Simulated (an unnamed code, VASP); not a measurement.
# Cross-check of B2O3 (Cmc2_1) between VASP and the unnamed code, part 2 of 2

Aim: how closely do two programs agree when they are given the same cell, functional and k mesh? The cell is taken from a series of runs on this material, whose earlier steps may have relaxed, scaled, displaced or heated it; both programs get it as it stands.

VASP 6.6.1 and the unnamed code.

So far. Step 2 (VASP: single point, HSE06): The gap is read on the k-mesh alone, so it is an upper bound where the band edges lie off the mesh. The k-mesh is coarse for exact exchange; levels may shift by about 0.1 eV on a finer one. The PAW data sets were made with PBE, which is usual practice but a small mismatch for other functionals.

### 3. The unnamed code: single point, HSE06

Level of this step: the unnamed code beside VASP: Kohn-Sham DFT, plane waves, HSE06 (unnamed code).

The unnamed code runs on its PAW soft_1 files.

The same cell, functional and mesh now go to the unnamed code.

input.yaml

```yaml
crystal:
  lattice:
    - [3.91218343, -2.311757205, 0.0]
    - [3.91218343, 2.311757205, 0.0]
    - [0.0, 0.0, 4.133926875]
  atoms:
    - { symbol: B, position: [0.008102880255839, 0.3231151472647, 0.5676482034861] }
    - { symbol: B, position: [0.9918971197442, 0.6768848527353, 0.06764820348611] }
    - { symbol: B, position: [0.3231151472647, 0.008102880255839, 0.06764820348611] }
    - { symbol: B, position: [0.6768848527353, 0.9918971197442, 0.5676482034861] }
    - { symbol: O, position: [0.7596527460384, 0.2403472539616, 0.5041975629946] }
    - { symbol: O, position: [0.2403472539616, 0.7596527460384, 0.004197562994579] }
    - { symbol: O, position: [0.9180044678565, 0.6596312873399, 0.4165545150166] }
    - { symbol: O, position: [0.08199553214345, 0.3403687126601, 0.9165545150166] }
    - { symbol: O, position: [0.6596312873399, 0.9180044678565, 0.9165545150166] }
    - { symbol: O, position: [0.3403687126601, 0.08199553214345, 0.4165545150166] }
basis:
  ecutwfc: 420.0
  ecutrho_ratio: 4
  xc_grid: 2
  fft_grid_basis: typed
  precision: f64
kpoints:
  mp_grid: { grid: [2, 2, 2] }
  band_path: { path: [VBM, CBM], npoints: 1 }
hamiltonian:
  xc: hse06
  pseudopotentials:
    kind: paw
    paw: { folder: soft_1, B: "soft_1/B.paw", O: "soft_1/O.paw" }
scf:
  max_iter: 60
  occupations: { method: fixed }
output:
  forces: true
checkpoint:
  write: "../host.hyb.run"
  compress: false
  write_wavefunctions: true
  write_every: 100000
```

On the command line:

```bash
$ dft run input.yaml --threads 8 --pin off --max-ram 17899MiB --backend cpu --events-out ev --progress --plain --runs-dir out
```

Numbers of over 12 decimals in the logs are rounded to 6 here.

The log of the run:

```text
exact exchange: scf.exx.singularity resolves to wigner_seitz, which cuts the screened interaction at the faces of the exchange supercell's Wigner-Seitz cell, so that each pair interacts once, at the shortest of its separations (the periodic images that this leaves out come, for a point-like exchange hole, to about 0.031 eV on a filled level). The cut falls within the interaction's reach, and what an exchange supercel [...]
Engine: dft, aarch64-unknown-linux-gnu
Pseudopotentials: kind: paw
Pseudopotential: B, paw, valence charge 3, recommended cutoff 420 eV (normal), soft_1/B.paw
Pseudopotential: O, paw, valence charge 6, recommended cutoff 420 eV (normal), soft_1/O.paw
Functional definition: HSE06
  parameter a = 0.25
  parameter omega = 0.11/bohr
  exchange = pbe_x - a*pbe_x_sr(omega) + a*exact_x_sr(omega)
  correlation = pbe_c
davidson cushion auto → on  (no smearing: the cushion is to keep the highest requested band from converging to the state above it; pin scf.eigensolver.cushion to override)
Crystal: 10 atoms, lattice volume = 74.775 Å³
Basis set: ecut = 420 eV, 1467 PW (Γ), exchange–correlation on 64×64×60 points (8 copies of the dense FFT grid, shifted against one another)
Bands: 34, of which v1, the nominal top of the filled ones, is band 24 counted from 1 (23 counted from 0)
Symmetry: 4 space group operations
Space group: Cmc21 (ITA 36), of the structure as read, at distance tolerance 4.2e-5 Å
k-points: 6 of 8
Non-local potential: B, projectors of the file, l = 0: 2, l = 1: 2, l = 2: 1
Non-local potential: O, projectors of the file, l = 0: 2, l = 1: 2, l = 2: 1
PAW form: soft (Blöchl's): semilocal exchange-correlation on the pseudo side does not see the compensation charge
PAW frozen core: B, regenerated for the run's functional, and the local potential with it (the file was generated under x = pbe(κ = 0.804, μ = 0.219515), c = pbe(β = 0.066725))
PAW frozen core: O, regenerated for the run's functional, and the local potential with it (the file was generated under x = pbe(κ = 0.804, μ = 0.219515), c = pbe(β = 0.066725))
PAW one-centre angular grid: B, 110 points (default); XC on 64 Gauss nodes
PAW one-centre angular grid: O, 110 points (default); XC on 96 Gauss nodes
Initial density: superposition of atomic densities (chi_scale 0.1, normalization cell, long waves kept (reshape's long-wave potential 0.03 eV rms))
Initial wavefunctions: pseudopotential atomic-orbital guess
Functional: x = pbe(κ = 0.804, μ = 0.219515), c = pbe(β = 0.066725), warm-up for x = pbe(κ = 0.804, μ = 0.219515) + 0.25 (exact − pbe) at short range (hse, ω = 0.207870 Å⁻¹), c = pbe(β = 0.066725); HSE06 as pw.x's `hse` composes it (authors' and Libxc's form: `xc: wpbeh`)
SCF iter   1: F=—  HF=-4039.802492 eV  |F-HF|=—  |Δ(HF+E_count)|=         —  Δρ=1.40e-1  dr2=1.10e1  ethr=1.00e-1  ⟨swp⟩=4.5  Hψ=739  notcnv=0
preconditioner: auto → none  [insulator: Δε(μ)=9.783 eV  Ē_g=20.286 eV  n_scr=20 (ndim 8)  ℏωp=29.8 eV  f_vac=0.009]
SCF iter   2: F=—  HF=-4036.997537 eV  |F-HF|=—  |Δ(HF+E_count)|=    2.80e0  Δρ=6.10e-2  dr2=1.17e0  ethr=2.29e-2  ⟨swp⟩=3.0  Hψ=549  notcnv=0
SCF iter   3: F=—  HF=-4036.799823 eV  |F-HF|=—  |Δ(HF+E_count)|=   1.98e-1  Δρ=2.26e-2  dr2=1.81e-1  ethr=2.43e-3  ⟨swp⟩=3.2  Hψ=525  notcnv=0  defer=1
SCF iter   4: F=—  HF=-4036.838927 eV  |F-HF|=—  |Δ(HF+E_count)|=   3.91e-2  Δρ=1.15e-2  dr2=6.78e-2  ethr=3.76e-4  ⟨swp⟩=3.2  Hψ=538  notcnv=0
iter 5 solved again at ethr=3.62e-6 eV; its pass at ethr=1.41e-4 eV (dr2=1.74e-3 eV) is discarded
SCF iter   5: F=-4036.826970 eV  HF=-4036.826971 eV  |F-HF|=1.40e-6  |Δ(HF+E_count)|=   1.20e-2  Δρ=1.90e-3  dr2=1.58e-3  ethr=3.62e-6  ⟨swp⟩=4.0  Hψ=1081  notcnv=0
eigensolver tolerance schedule: the retry pair's looser diagonalisation over-reported the residual by 0.10 of it (diagonalisation noise at 0.10 of the residual, at the tolerance the schedule requests for it); recorded, not acted on — ethr = c·dr2/N_el stays at c = 1.0e-1
SCF 1 stopped early in 5 iterations: F = -4036.826970 eV  dr2 = 1.58e-3
  greatest PAW one-centre occupation: 0.860 electrons in one spin orbital (limit 2), on the O atom at site 5 (counted from 0), in its partial waves of l = 0
Initial density: handed on by an earlier stage of this run
Initial wavefunctions: those handed on with the density
Functional: x = pbe(κ = 0.804, μ = 0.219515) + 0.25 (exact − pbe) at short range (hse, ω = 0.207870 Å⁻¹), c = pbe(β = 0.066725); HSE06 as pw.x's `hse` composes it (authors' and Libxc's form: `xc: wpbeh`)
Exchange kernel: α = 0.2500, screened, ω = 0.2079 Å⁻¹, Wigner–Seitz truncation, v(0) = 816.8328 eV·Å³, q-mesh 2×2×2, nearest image of the exchange supercell L = 8.27 Å, pair-density grid 24×24×20, without the augmentation charges, whose exchange is taken in its separable form by FFT convolution over the k-point mesh (sized by the pseudopotential files, 27×27×30 at the most), smooth part of the exact exchange by density-matrix convolution
Frozen-core exchange: fock
SCF iter   1: F=—  HF=-4036.854852 eV  |F-HF|=—  |Δ(HF+E_count)|=         —  Δρ=1.12e-2  dr2=5.95e-2  ethr=3.29e-5  ⟨swp⟩=6.8  Hψ=928  notcnv=0
preconditioner: auto → none  [insulator: Δε(μ)=10.652 eV  Ē_g=22.369 eV  n_scr=20 (ndim 8)  ℏωp=29.8 eV  f_vac=0.052]
SCF iter   2: F=—  HF=-4036.835137 eV  |F-HF|=—  |Δ(HF+E_count)|=   1.97e-2  Δρ=4.97e-3  dr2=7.97e-3  ethr=3.29e-5  ⟨swp⟩=3.0  Hψ=567  notcnv=0
SCF iter   3: F=—  HF=-4036.847338 eV  |F-HF|=—  |Δ(HF+E_count)|=   1.22e-2  Δρ=8.97e-4  dr2=4.50e-4  ethr=1.40e-5  ⟨swp⟩=3.5  Hψ=520  notcnv=0
SCF iter   4: F=—  HF=-4036.847231 eV  |F-HF|=—  |Δ(HF+E_count)|=   1.07e-4  Δρ=5.94e-5  dr2=1.36e-5  ethr=8.08e-7  ⟨swp⟩=3.0  Hψ=597  notcnv=0
SCF iter   5: F=—  HF=-4036.847364 eV  |F-HF|=—  |Δ(HF+E_count)|=   1.33e-4  Δρ=1.27e-4  dr2=8.22e-6  ethr=5.25e-9  ⟨swp⟩=6.0  Hψ=875  notcnv=0  defer=3
SCF iter   6: F=-4036.847360 eV  HF=-4036.847361 eV  |F-HF|=1.22e-6  |Δ(HF+E_count)|=   2.70e-6  Δρ=1.19e-5  dr2=2.24e-7  ethr=5.25e-9  ⟨swp⟩=3.8  Hψ=649  notcnv=0
SCF 2 stopped early in 6 iterations: F = -4036.847360 eV  dr2 = 2.24e-7
  Residual-converged pass: ⟨swp⟩=3.0  Hψ=506  notcnv=0  max |occ|·‖R‖ = 6.2e-6 eV (tolerance 6.7e-6 eV)  dr2=2.21e-7  dr2_onsite=3.57e-9  max |Δocc| = 0.0e0
  greatest PAW one-centre occupation: 0.864 electrons in one spin orbital (limit 2), on the O atom at site 5 (counted from 0), in its partial waves of l = 0
hybrid outer 1: dexx = +1.630e-2 eV, tail = 2.93e-5 eV
Exchange kernel: α = 0.2500, screened, ω = 0.2079 Å⁻¹, Wigner–Seitz truncation, v(0) = 816.8328 eV·Å³, q-mesh 2×2×2, nearest image of the exchange supercell L = 8.27 Å, pair-density grid 24×24×20, without the augmentation charges, whose exchange is taken in its separable form by FFT convolution over the k-point mesh (sized by the pseudopotential files, 27×27×30 at the most), smooth part of the exact exchange by density-matrix convolution
Frozen-core exchange: fock
SCF iter   1: F=—  HF=-4036.847655 eV  |F-HF|=—  |Δ(HF+E_count)|=         —  Δρ=5.12e-5  dr2=8.32e-7  ethr=3.05e-7  ⟨swp⟩=4.0  Hψ=524  notcnv=0
preconditioner: auto → none  [insulator: Δε(μ)=10.677 eV  Ē_g=22.344 eV  n_scr=20 (ndim 8)  ℏωp=29.8 eV  f_vac=0.057]
SCF iter   2: F=—  HF=-4036.847655 eV  |F-HF|=—  |Δ(HF+E_count)|=   3.91e-7  Δρ=2.05e-5  dr2=1.60e-7  ethr=1.38e-9  ⟨swp⟩=4.8  Hψ=766  notcnv=0
SCF iter   3: F=—  HF=-4036.847655 eV  |F-HF|=—  |Δ(HF+E_count)|=   2.71e-7  Δρ=9.09e-6  dr2=2.60e-8  ethr=2.76e-10  ⟨swp⟩=5.5  Hψ=673  notcnv=0  defer=4
SCF iter   4: F=-4036.847655 eV  HF=-4036.847655 eV  |F-HF|=1.14e-9  |Δ(HF+E_count)|=   9.69e-9  Δρ=2.04e-6  dr2=1.74e-9  ethr=5.02e-11  ⟨swp⟩=3.0  Hψ=468  notcnv=0
SCF 3 converged in 4 iterations: F = -4036.847655 eV  dr2 = 1.74e-9
  Residual-converged pass: ⟨swp⟩=3.2  Hψ=500  notcnv=0  max |occ|·‖R‖ = 9.2e-7 eV (tolerance 9.9e-7 eV)  dr2=1.75e-9  dr2_onsite=1.97e-10  max |Δocc| = 0.0e0
hybrid outer 2: dexx = +3.560e-7 eV, tail = 1.19e-8 eV, Δε = 1.37e-3 eV (about 3.04e-5 eV left of the loop's levels), ΔF = 2.76e-3 eV/Å (tail 2.67e-4)
NSCF: frozen V_eff on 52 k-points
NSCF: frozen V_eff on 52 k-points
[...]
hybrid SCF converged: 2 outer / 10 inner (+5 warm-up), last move |dexx| = 3.56e-7 eV, tail = 1.19e-8 eV
Stability not checked: this state was not tested for a lower state beside it, because the functional holds exact exchange (a hybrid, or Hartree-Fock), whose exchange loop this test does not read (fock_operator; see scf.lower_state_search)
Free energy (F): -4036.847655 eV
Frozen-core exchange: fock
Harris-Foulkes:  -4036.847655 eV  (|F-HF|=1.14e-9)
Internal energy: -4036.847655 eV  (E = F + TS)
E sigma→0 (E₀):  -4036.847655 eV
Fermi energy:    4.415578 eV
--- Per-component energies (eV) ---
  E_band       = -202.655841
  E_kinetic    = 1232.742609
  E_local      = -2424.329107  (includes V_loc(G=0)·N_el)
  E_nonlocal   = 340.942849
  E_hartree    = 861.359080
  E_xc         = -450.840750
  E_vxc        = -559.996782  (∫ρ·V_xc dr)
  E_exx        = -141.197395  (= α·E_x^exact, valence–valence)
  E_paw        = -1264.426582  (= ΣΔE_a)
  E_vpaw       = -232.344473  (= ΣTr[D̂ρ^β])
  E_aug_tail   = 0.004864  (compensation charges beyond the density's cutoff)
  E_ewald      = -2190.893045
  E_core_change = -0.210185  (= ΣΔE_core)
  E_smearing   = -0.000000  (= −TS)
  E_closure    = 0.000005  (closes the sum)
  Σ components = -4036.847655   (vs F -4036.847655, Δ=0.00e0)
--- Forces (eV/Å), atoms counted from 1 ---
  atom   1  B     -0.02416662     0.01656211    -0.00663123
  atom   2  B      0.02416662    -0.01656211    -0.00663123
  atom   3  B     -0.02416662    -0.01656211    -0.00663123
  atom   4  B      0.02416662     0.01656211    -0.00663123
  atom   5  O      0.00000000     0.00129150     0.00568552
  atom   6  O      0.00000000    -0.00129150     0.00568552
  atom   7  O     -0.00779899    -0.02127655     0.00376093
  atom   8  O      0.00779899     0.02127655     0.00376093
  atom   9  O     -0.00779899     0.02127655     0.00376093
  atom  10  O      0.00779899    -0.02127655     0.00376093
  max |Σ_I F_I| component: 1.10e-4 eV/Å
--- Band table (eV; the first three rows and the last of 6) ---
  k-point 0: bands = [... 20 lower, 3.0335, 3.8640, 4.2331, 4.2487, 15.0928, 15.8708, 16.4509, 17.2464, ... 2 higher]
  k-point 1: bands = [... 20 lower, 3.6867, 3.6867, 4.4156, 4.4156, 15.6009, 15.6009, 17.3338, 17.3338, ... 2 higher]
  k-point 2: bands = [... 20 lower, 3.0441, 3.7308, 4.0460, 4.1919, 16.3315, 16.3667, 16.5435, 17.2288, ... 2 higher]
  k-point 5: bands = [... 20 lower, 3.0671, 3.0671, 3.9542, 3.9542, 16.1140, 16.1140, 16.2823, 16.2823, ... 2 higher]
  guard bands above this table: 4 of the run's 34 bands. The solve was not asked for them (output.publish_guard_bands: true or output.eigenvalues: true publishes all)
```

Wall time 2 min (8 threads of Arm Neoverse V2, shared host); peak memory 0.57 GiB.

### 4. Differences

Known differences besides the potentials themselves: exact exchange at q = 0 is treated differently, which shows on coarse meshes; VASP keeps PBE cores, the unnamed code makes them for the functional; fixed occupations in the unnamed code, narrow Gaussian smearing in VASP; the cutoff is 420 eV in the unnamed code and 520 eV in VASP; VASP takes a coarser grid for exact exchange (PRECFOCK = Fast). Total energies have different zeros and are not compared.

Both answers:

```tsv
quantity	unnamed code	VASP	difference
gap on the k mesh (eV)	10.677	10.681	-0.004
```

The largest component of a force difference here is 30 meV/Å. A gap on the mesh is an upper bound, since the band edges may lie between its points.

### 5. Results

* r.m.s. force difference (single point, HSE06): 15 meV/Å

What this shows: The r.m.s. force difference is 15 meV/Å (single point, HSE06), beyond the 12 meV/Å picked in this series as the mark of a large difference. What causes the difference of the single point, HSE06 pair stays open here. How closely two codes agree says nothing of how well the functional describes the real material.

[Lines on the potential files, build, host, timing and source positions are cut from VASP's logs without a mark.]

[Logs are printed without paths, hosts, clocks, repeated set-up lines and the standing remarks that a program may print on its own settings, such as how far it seeks lower states.]

[Hosts, paths, dates, database ids (printed as entryN), source tags and the programs' standing remarks are cut or masked in the printed files.]

[VASP runs that did not converge can be left out without a line of their own.]
